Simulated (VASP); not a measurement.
# C, excitations by TDDFT: which settings are enough?

C, Fd-3m (no. 227), 2 atoms in the cell. PBE0, TDDFT by the Casida equation; PAW potentials C_GW (PBE set). VASP 6.6.1.

Wanted: first bright excitation within 0.05 eV; spectrum (imaginary part of ε) within 15 %.

Kernel: ladder with the hybrid's exchange.

POSCAR:
```
C
1.0
    0.0000000000      1.7833700000      1.7833700000
    1.7833700000      0.0000000000      1.7833700000
    1.7833700000      1.7833700000      0.0000000000
C
2
Direct
    0.7500000000      0.7500000000      0.7500000000
    0.5000000000      0.5000000000      0.5000000000
```

The series start from Conduction bands in the pairs: 4; Valence bands in the pairs: 3; Largest pair energy, which also ends the spectrum (eV): 25; Cutoff of the response function (eV): 150; Grid for exchange-like terms: Normal; k mesh: 6 × 6 × 6. Each series keeps the choices made before it, and each single choice may use up half of a tolerance. Times cover all steps of a run.

## Conduction bands in the pairs

| Conduction bands in the pairs | First bright excitation (eV) | Spectrum (imaginary part of ε), largest deviation against the largest value | Time (s) |
|---|---|---|---|
| 1 | 6.953 | 41 % | 48 |
| 2 | 6.951 | 24 % | 52 |
| 4 | 6.949 | 0.093 % | 66 |
| 6 | 6.949 | 0 % | 85 |
| 8 (reference) | 6.949 | 0 % | 79 |

Chosen: 4, the loosest value from which every tighter one stays within half of the tolerance.

## Valence bands in the pairs

| Valence bands in the pairs | First bright excitation (eV) | Spectrum (imaginary part of ε), largest deviation against the largest value | Time (s) |
|---|---|---|---|
| 1 | 6.955 | 39 % | 51 |
| 2 | 6.951 | 16 % | 57 |
| 3 | 6.949 | 0.15 % | 66 |
| 4 (reference) | 6.949 | 0 % | 69 |

Chosen: 3.

## Cutoff of the response function (eV)

| Cutoff of the response function (eV) | First bright excitation (eV) | Spectrum (imaginary part of ε), largest deviation against the largest value | Time (s) |
|---|---|---|---|
| 40 | 6.946 | 15 % | 64 |
| 80 | 6.947 | 17 % | 63 |
| 120 | 6.946 | 10 % | 61 |
| 150 | 6.949 | 0.42 % | 66 |
| 200 (reference) | 6.949 | 0 % | 62 |

Chosen: 150.

Taking the looser value saves no time here.

## Grid for exchange-like terms

| Grid for exchange-like terms | First bright excitation (eV) | Spectrum (imaginary part of ε), largest deviation against the largest value | Time (s) |
|---|---|---|---|
| Normal | 6.949 | 0 % | 66 |
| Fast | 6.949 | 0.0024 % | 52 |

Chosen: Fast; it saves 14.2 s of 66, less than 30 %.

## k mesh

| k mesh | First bright excitation (eV) | Spectrum (imaginary part of ε), largest deviation against the largest value | Time (s) |
|---|---|---|---|
| 4 × 4 × 4 | 6.683 | 134 % | 13 |
| 6 × 6 × 6 | 6.949 | 45 % | 52 |
| 8 × 8 × 8 (reference) | 7.105 | 0 % | 300 |

Chosen: 8 × 8 × 8; the next looser run is off by more than half of the tolerance, so convergence isn't shown beyond this value.

## All choices together

| Input | First bright excitation (eV) | Spectrum (imaginary part of ε), largest deviation against the largest value | Time (s) |
|---|---|---|---|
| default band counts on the coarsest mesh (naive) | 6.682 | 136 % | 16 |
| chosen settings | 7.105 | 0.22 % | 300 |
| reference settings throughout | 7.105 | 0 % | 492 |

The chosen settings stay within the tolerance of the reference run, but the reference itself isn't shown to be converged in: k mesh.

## The input

INCAR.step1:
```
SYSTEM = C
PREC = Accurate
ENCUT = 420
ISMEAR = 0
SIGMA = 0.02
EDIFF = 1E-5
LASPH = .True.
KPAR = 4
LWAVE = .True.
LCHARG = .False.
NBANDS = 16
```

INCAR.step2:
```
SYSTEM = C
PREC = Accurate
ENCUT = 420
ISMEAR = 0
SIGMA = 0.02
EDIFF = 1E-7
LASPH = .True.
KPAR = 4
LWAVE = .True.
LCHARG = .False.
LOPTICS = .True.
ALGO = Normal
NBANDS = 16
NEDOS = 2000
CSHIFT = 0.1
GGA = PE
LHFCALC = .True.
AEXX = 0.25
ISTART = 1
PRECFOCK = Fast
```

INCAR.step3:
```
SYSTEM = C
PREC = Accurate
ENCUT = 420
ISMEAR = 0
SIGMA = 0.02
EDIFF = 1E-7
LASPH = .True.
KPAR = 4
LWAVE = .False.
LCHARG = .False.
ALGO = TDHF
NBANDS = 16
NBANDSO = 3
NBANDSV = 4
IBSE = 2
NBSEEIG = 4
LHARTREE = .True.
LADDER = .True.
LFXC = .True.
ENCUTGW = 150
GGA = PE
LHFCALC = .True.
AEXX = 0.25
PRECFOCK = Fast
ANTIRES = 0
OMEGAMAX = 25
CSHIFT = 0.15
NOMEGA = 1000
ISTART = 1
```

KPOINTS:
```
Automatic mesh
0
Gamma
  8 8 8
  0 0 0
```

Commands (each step's output is kept before the next begins):
```
cat potpaw_PBE.64/C_GW/POTCAR > POTCAR
cp INCAR.step1 INCAR
mpirun -np 4 vasp_std > vasp.out
cp INCAR.step2 INCAR
mpirun -np 4 vasp_std > vasp.out
cp INCAR.step3 INCAR
mpirun -np 4 vasp_std > vasp.out
```

Limits: The 8×8×8 mesh is coarse for a spectrum: peaks stand apart that a denser mesh merges; the pairs hold 3 valence and 4 conduction bands, and what lies beyond is missing from ε.

The chosen input took VASP 6.6.1 300 s on 4 cores (Intel Xeon Platinum 8259CL @ 2.50GHz (Skylake/Cascade Lake)), a shared host.

## An input that fails: OMEGAMAX 0.5

VASP's message: The number of conduction band and valence band pairs is zero. This indicates that NBANDSV or NBANDSO are not properly set up. The VASP default is to set them to the number of occupied orbitals. Try to set them manually. It is also possible that OMEGAMAX is too small; please increase ….

Changes against the starting input:
```
(step 3)
- OMEGAMAX = 25
+ OMEGAMAX = 0.5
```
